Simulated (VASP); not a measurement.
# CsO (Immm) in VASP: single point with r2SCAN

Aim: the single point of CsO with r2SCAN.

Everything below comes from runs of VASP 6.6.1. Logs are shortened: lines on timing, memory, paths and dates and some standing lists are left out, and cuts for length are marked.

## Step 1: The cell of the first run

Symmetry: Immm, No. 71, orthorhombic system. Conventional cell: a = 4.324 Å, b = 6.448 Å, c = 7.544 Å, α = 90.00°, β = 90.00°, γ = 90.00°. Within 3.9 Å of Cs (site symmetry mm2) lie 6 O at 2.94 to 3.13 Å and 6 Cs at 3.71 to 3.88 Å. Within 2.0 Å of O (site symmetry m2m) lie 1 O at 1.50 Å.

## Step 2: Single point, r2SCAN

File POSCAR:

```
CsO
1.0
   -2.1621053640      3.2240671506      3.7719933580
    2.1621053640     -3.2240671506      3.7719933580
    2.1621053640      3.2240671506     -3.7719933580
Cs O
2 2
Direct
    0.2543065107      0.2543065107      0.0000000000
    0.7456934893      0.7456934893      0.0000000000
    0.6160924350      0.0000000000      0.6160924350
    0.3839075650      0.0000000000      0.3839075650
```

File INCAR.step1:

```
PREC = Accurate ; ENCUT = 520
ISMEAR = 0 ; SIGMA = 0.02
LREAL = False ; LASPH = True
NELM = 100 ; NBANDS = 23
GGA = PE ; ALGO = Normal
EDIFF = 1E-4 ; LWAVE = True
LCHARG = False
```

File INCAR.step2:

```
PREC = Accurate ; ENCUT = 520
EDIFF = 1E-7 ; ISMEAR = 0
SIGMA = 0.02 ; LREAL = False
LASPH = True ; NELM = 100
ALGO = Normal ; ISIF = 2
LWAVE = False ; LCHARG = False
METAGGA = R2SCAN ; LMIXTAU = True
NBANDS = 23 ; ISTART = 1
```

File KPOINTS:

```
regular mesh
0
Gamma
  8 8 8
```

Potentials or basis: VASP PAW PBE potentials, release 64 (Cs_sv, O).

Started as:

```bash
$ cat potpaw_PBE.64/Cs_sv/POTCAR potpaw_PBE.64/O/POTCAR > POTCAR
$ cp INCAR.step1 INCAR
$ mpirun -np 1 vasp_std > vasp.out
$ cp INCAR.step2 INCAR
$ mpirun -np 1 vasp_std > vasp.out
```

OUTCAR:

```text
PREC = Accurate
   ENCUT = 520
   EDIFF = 1E-7
   ISMEAR = 0
   LREAL = False
   LASPH = True
   NELM = 100
   ISIF = 2
   METAGGA = R2SCAN
   ISTART = 1

 ion  position               nearest neighbor table
   1  0.254  0.254  0.000-
   2  0.746  0.746  0.000-
   3  0.616  0.000  0.616-   4 1.50
   4  0.384  0.000  0.384-   3 1.50

  LATTYP: Found a body centered orthorhombic cell.
 ALAT       =     4.3242107280
 B/A-ratio  =     1.4911702289
 C/A-ratio  =     1.7445927570

  Lattice vectors:

 A1 = (  -2.1621053640,   3.2240671506,   3.7719933580)
 A2 = (   2.1621053640,  -3.2240671506,   3.7719933580)
 A3 = (   2.1621053640,   3.2240671506,  -3.7719933580)

Analysis of symmetry for initial positions (statically):
=====================================================================
 Subroutine PRICEL returns:
 Original cell was already a primitive cell.

 Routine SETGRP: Setting up the symmetry group for a
 body centered orthorhombic supercell.

 Subroutine GETGRP returns: Found  8 space group operations
 (whereof  8 operations were pure point group operations)
 out of a pool of  8 trial point group operations.

The static configuration has the point symmetry D_2h.

Analysis of symmetry for dynamics (positions and initial velocities):
=====================================================================
 Subroutine PRICEL returns:
 Original cell was already a primitive cell.

 Routine SETGRP: Setting up the symmetry group for a
 body centered orthorhombic supercell.

 Subroutine GETGRP returns: Found  8 space group operations
 (whereof  8 operations were pure point group operations)
 out of a pool of  8 trial point group operations.

The dynamic configuration has the point symmetry D_2h.

 Subroutine INISYM returns: Found  8 space group operations
 (whereof  8 operations are pure point group operations),
 and found     1 'primitive' translations

----------------------------------------------------------------------------------------

                                     Primitive cell

  volume of cell :     105.1748

  direct lattice vectors                    reciprocal lattice vectors
    -2.162105364  3.224067151  3.771993358     0.000000000  0.155083618  0.132555907
     2.162105364 -3.224067151  3.771993358     0.231256075  0.000000000  0.132555907
     2.162105364  3.224067151 -3.771993358     0.231256075  0.155083618  0.000000000

  length of vectors
     5.412692721  5.412692721  5.412692721     0.204014698  0.266552885  0.278442635

  position of ions in fractional coordinates (direct lattice)
     0.254306511  0.254306511  0.000000000
     0.745693489  0.745693489  0.000000000
     0.616092435  0.000000000  0.616092435
     0.383907565  0.000000000  0.383907565

  ion indices of the primitive-cell ions
   primitive index   ion index
                 1           1
                 2           2
                 3           3
                 4           4

----------------------------------------------------------------------------------------

 KPOINTS: regular mesh

Automatic generation of k-mesh.
 Grid dimensions read from file:
 generate k-points for:    8    8    8

 Generating k-lattice:

  Cartesian coordinates                     Fractional coordinates (reciprocal lattice)
     0.000000000  0.019385452  0.016569488     0.125000000  0.000000000  0.000000000
     0.028907009  0.000000000  0.016569488     0.000000000  0.125000000  0.000000000
     0.028907009  0.019385452  0.000000000     0.000000000  0.000000000  0.125000000

  Length of vectors
     0.025501837  0.033319111  0.034805329

  Shift w.r.t. Gamma in fractional coordinates (k-lattice)
     0.000000000  0.000000000  0.000000000

 Subroutine IBZKPT returns following result:
 ===========================================

 Found     95 irreducible k-points:

 Following reciprocal coordinates:
            Coordinates               Weight
  0.000000  0.000000  0.000000      1.000000
  0.125000 -0.000000  0.000000      4.000000
  0.250000 -0.000000  0.000000      4.000000
  0.375000 -0.000000  0.000000      4.000000
  0.500000 -0.000000  0.000000      2.000000
 -0.000000  0.125000  0.000000      4.000000
[... 16 lines left out ...]
  0.125000  0.375000  0.000000      8.000000
  0.250000  0.375000  0.000000      8.000000
 [... further k-points ...]
   k-points           NKPTS =     95   k-points in BZ     NKDIM =     95   number of bands    NBANDS=     23
   number of dos      NEDOS =    301   number of ions     NIONS =      4
   total plane-waves  NPLWV =  64000
   dimension x,y,z NGX =    40 NGY =   40 NGZ =   40
   dimension x,y,z NGXF=    80 NGYF=   80 NGZF=   80
   ions per type =               2   2
   NGX,Y,Z   is equivalent  to a cutoff of  12.29, 12.29, 12.29 a.u.
   NGXF,Y,Z  is equivalent  to a cutoff of  24.57, 24.57, 24.57 a.u.
 SYSTEM =  unknown system
   PREC   = accura    normal or accurate (medium, high low for compatibility)
   ISTART =      1    job   : 0-new  1-cont  2-samecut
   ICHARG =      0    charge: 1-file 2-atom 10-const
   ISPIN  =      1    spin polarized calculation?
   LNONCOLLINEAR =      F non collinear calculations
   LSORBIT =      F    spin-orbit coupling
   LASPH  =      T    aspherical Exc in radial PAW
   ENCUT  =  520.0 eV  38.22 Ry    6.18 a.u.  10.06 10.06 10.06*2*pi/ulx,y,z
   NELM   =    100;   NELMIN=  2; NELMDL=  0     # of ELM steps
   EDIFF  = 0.1E-06   stopping-criterion for ELM
   LREAL  =      F    real-space projection
   EDIFFG = 0.1E-05   stopping-criterion for IOM
   NSW    =      0    number of steps for IOM
   IBRION =     -1    ionic relax: 0-MD 1-quasi-New 2-CG
   NFREE  =      0    steps in history (QN), initial steepest desc. (CG)
   ISIF   =      2    stress and relaxation
   ISYM   =      2    0-nonsym 1-usesym 2-fastsym
   POTIM  = 0.5000    time-step for ionic-motion
   TEBEG  =    0.0;   TEEND  =   0.0 temperature during run
   PSTRESS=    0.0 pullay stress
   NELECT =      30.0000    total number of electrons
   NUPDOWN=      -1.0000    fix difference up-down
   EMIN   =  10.00;   EMAX   =-10.00  energy-range for DOS
   EFERMI =   0.00;   METHOD = LEGACY
   ISMEAR =     0;   SIGMA  =   0.02  broadening in eV -4-tet -1-fermi 0-gaus
   EFERMI_NEDOS =   21; number of points for ismear=-14 and -15
   IALGO  =     38    algorithm
   IMIX   =      4    mixing-type and parameters
     AMIX     =   0.40;   BMIX     =  1.00
     AMIX_MAG =   1.60;   BMIX_MAG =  1.00
  volume/ion in A,a.u.               =      26.29       177.44
  Fermi-wavevector in a.u.,A,eV,Ry     =   1.077651  2.036464 15.800864  1.161331
  Thomas-Fermi vector in A             =   2.213568
   LORBIT       =      0    0 simple, 1 ext, 2 COOP (PROOUT), +10 PAW based schemes
   METAGGA = R2SCAN    functional components
   LHFCALC =     F    Hartree Fock is set to
   AEXX    =    0.0000 exact exchange contribution
   IVDW    =     0    specifies the selected vdW correction
   LEPSILON=     F    determine dielectric tensor
   LRPA    =     F    only Hartree local field effects (RPA)
 non-spin polarized calculation
 Gauss-broadening in eV      SIGMA  =   0.02
  energy-cutoff  :      520.00
  volume of cell :      105.17
 maximum number of plane-waves:      2848
   NGX = 21   NGY = 21   NGZ = 21

 number of electron      30.0000004 magnetization

 Free energy of the ion-electron system (eV)
  ---------------------------------------------------
  ext. energy  EPLUGINS =         0.00000000
  ---------------------------------------------------
  free energy    TOTEN  =       -66.59368127 eV

  energy without entropy =      -66.59368127  energy(sigma->0) =      -66.59368127

 E-fermi :   2.3689     XC(G=0):  -8.9765

 val. band max:        2.2399610449   @ k =   0.0000   0.0000   0.0000
 cond. band min:       4.3723674662   @ k =   0.1250  -0.1250   0.1250
 fundamental gap:      2.1324064213
 Fermi energy:         2.3689129395

 k-point     1 :       0.0000    0.0000    0.0000
  band No.  band energies     occupation
      1     -20.7641      2.00000
      2     -20.0383      2.00000
      3     -18.9517      2.00000
      4     -13.0190      2.00000
      5      -7.5375      2.00000
      6      -7.3092      2.00000
[... 15 lines left out ...]
     22       8.8919      0.00000
     23       9.3075      0.00000

 k-point     2 :       0.1250   -0.0000    0.0000
  band No.  band energies     occupation
      1     -20.7377      2.00000
      2     -20.0595      2.00000
      3     -18.9641      2.00000
      4     -13.0232      2.00000
      5      -7.4820      2.00000
      6      -7.2599      2.00000
[... 15 lines left out ...]
     22       8.8903      0.00000
     23       9.3611      0.00000

 k-point     3 :       0.2500   -0.0000    0.0000
  band No.  band energies     occupation
      1     -20.6641      2.00000
      2     -20.1207      2.00000
      3     -18.9936      2.00000
      4     -13.0322      2.00000
      5      -7.3436      2.00000
      6      -7.1156      2.00000
[... 15 lines left out ...]
     22       8.8858      0.00000
     23       9.3015      0.00000

 k-point     4 :       0.3750   -0.0000    0.0000
  band No.  band energies     occupation
      1     -20.5638      2.00000
      2     -20.2089      2.00000
      3     -19.0228      2.00000
      4     -13.0395      2.00000
      5      -7.1566      2.00000
      6      -6.9216      2.00000
[... 15 lines left out ...]
     22       8.8806      0.00000
     23       9.2093      0.00000

 k-point     5 :       0.5000   -0.0000    0.0000
  band No.  band energies     occupation
      1     -20.5004      2.00000
      2     -20.2675      2.00000
      3     -19.0349      2.00000
      4     -13.0421      2.00000
      5      -6.9517      2.00000
      6      -6.9051      2.00000
[... 15 lines left out ...]
     22       8.9899      0.00000
     23       9.1402      0.00000

 k-point     6 :      -0.0000    0.1250    0.0000
  band No.  band energies     occupation
      1     -20.7139      2.00000
      2     -20.0513      2.00000
      3     -18.9888      2.00000
      4     -13.0220      2.00000
      5      -7.4725      2.00000
      6      -7.3370      2.00000
[... 15 lines left out ...]
     22       8.5823      0.00000
     23       9.4764      0.00000

 k-point     7 :       0.1250    0.1250    0.0000
  band No.  band energies     occupation
      1     -20.6663      2.00000
      2     -20.0889      2.00000
      3     -19.0095      2.00000
      4     -13.0322      2.00000
      5      -7.4334      2.00000
      6      -7.2004      2.00000
[... 353 lines left out ...]
     22       8.8724      0.00000
     23       9.1514      0.00000

 k-point    21 :      -0.1250    0.2500    0.0000
  band No.  band energies     occupation
      1     -20.5965      2.00000
      2     -20.0705      2.00000
      3     -19.0848      2.00000
      4     -13.0181      2.00000
      5      -7.4770      2.00000
      6      -7.3501      2.00000
[... 15 lines left out ...]
     22       8.7955      0.00000
     23       9.9821      0.00000

 k-point    22 :      -0.0000    0.3750    0.0000
  band No.  band energies     occupation
      1     -20.3947      2.00000
      2     -20.1408      2.00000
      3     -19.2211      2.00000
      4     -13.0345      2.00000
      5      -7.2632      2.00000
      6      -7.2039      2.00000
[... 15 lines left out ...]
     22       8.9920      0.00000
     23       9.6553      0.00000

 k-point    23 :       0.1250    0.3750    0.0000
  band No.  band energies     occupation
      1     -20.3372      2.00000
      2     -20.1805      2.00000
      3     -19.2459      2.00000
      4     -13.0384      2.00000
      5      -7.3925      2.00000
      6      -7.1313      2.00000
[... 15 lines left out ...]
     22       9.3029      0.00000
     23       9.5165      0.00000

 k-point    24 :       0.2500    0.3750    0.0000
  band No.  band energies     occupation
      1     -20.2766      2.00000
      2     -20.2223      2.00000
      3     -19.2713      2.00000
      4     -13.0331      2.00000
      5      -7.5352      2.00000
      6      -7.3161      2.00000
[... 15 lines left out ...]
     22       9.6133      0.00000
     23       9.7950      0.00000

 [... further k-points ...]
[... 5 lines left out ...]
  --------------------------------------------------------------------------------------
  -------------------------------------------------------------------------------------
  Total        0.1239131      0.4547252      0.1296038      0.0000000      0.0000000      0.0000000
  in kB        1.8876264      6.9270407      1.9743144      0.0000000      0.0000000      0.0000000
  external PRESSURE =       3.5963272 kB  Pullay stress =       0.0000000 kB

 VOLUME and BASIS-vectors are now :
 -----------------------------------------------------------------------------
  energy-cutoff  :      520.00
  volume of cell :      105.17
      direct lattice vectors                 reciprocal lattice vectors
    -2.162105364  3.224067151  3.771993358     0.000000000  0.155083618  0.132555907
     2.162105364 -3.224067151  3.771993358     0.231256075  0.000000000  0.132555907
     2.162105364  3.224067151 -3.771993358     0.231256075  0.155083618  0.000000000

 POSITION                                       TOTAL-FORCE (eV/Angst)
 -----------------------------------------------------------------------------------
      0.00000      0.00000      1.91848         0.000000      0.000000     -0.035930
      0.00000      0.00000      5.62550        -0.000000     -0.000000      0.035930
      0.00000      3.97265      0.00000        -0.000000      0.270678     -0.000000
      0.00000      2.47549      0.00000        -0.000000     -0.270678     -0.000000
 -----------------------------------------------------------------------------------
    total drift:                                0.000000     -0.000000      0.000000

  FREE ENERGIE OF THE ION-ELECTRON SYSTEM (eV)
  ---------------------------------------------------
  free  energy   TOTEN  =       -66.5936812667 eV

  energy  without entropy=      -66.5936812667  energy(sigma->0) =      -66.59368127
```

Run time: 8 min. Hardware: 1 thread of Intel Xeon Platinum 8559C (Emerald Rapids), shared host; peak memory 0.38 GiB.

What came out:

```
Free energy            : -66.5937 eV
Pressure               : 0.4 GPa
Largest force          : 0.271 eV/Å
Band gap on the k mesh : 2.13 eV (least direct gap 2.26 eV)
```

Forces on the atoms (eV/Å):
```
Cs   0.000  0.000 -0.036
Cs   0.000  0.000  0.036
O    0.000  0.271  0.000
O    0.000 -0.271  0.000
```

Caveat: the PAW data sets were made with another functional, which shifts forces and pressure a little; spin-orbit coupling is left out, which moves the levels of the heavy elements. A k mesh can miss the band edges.
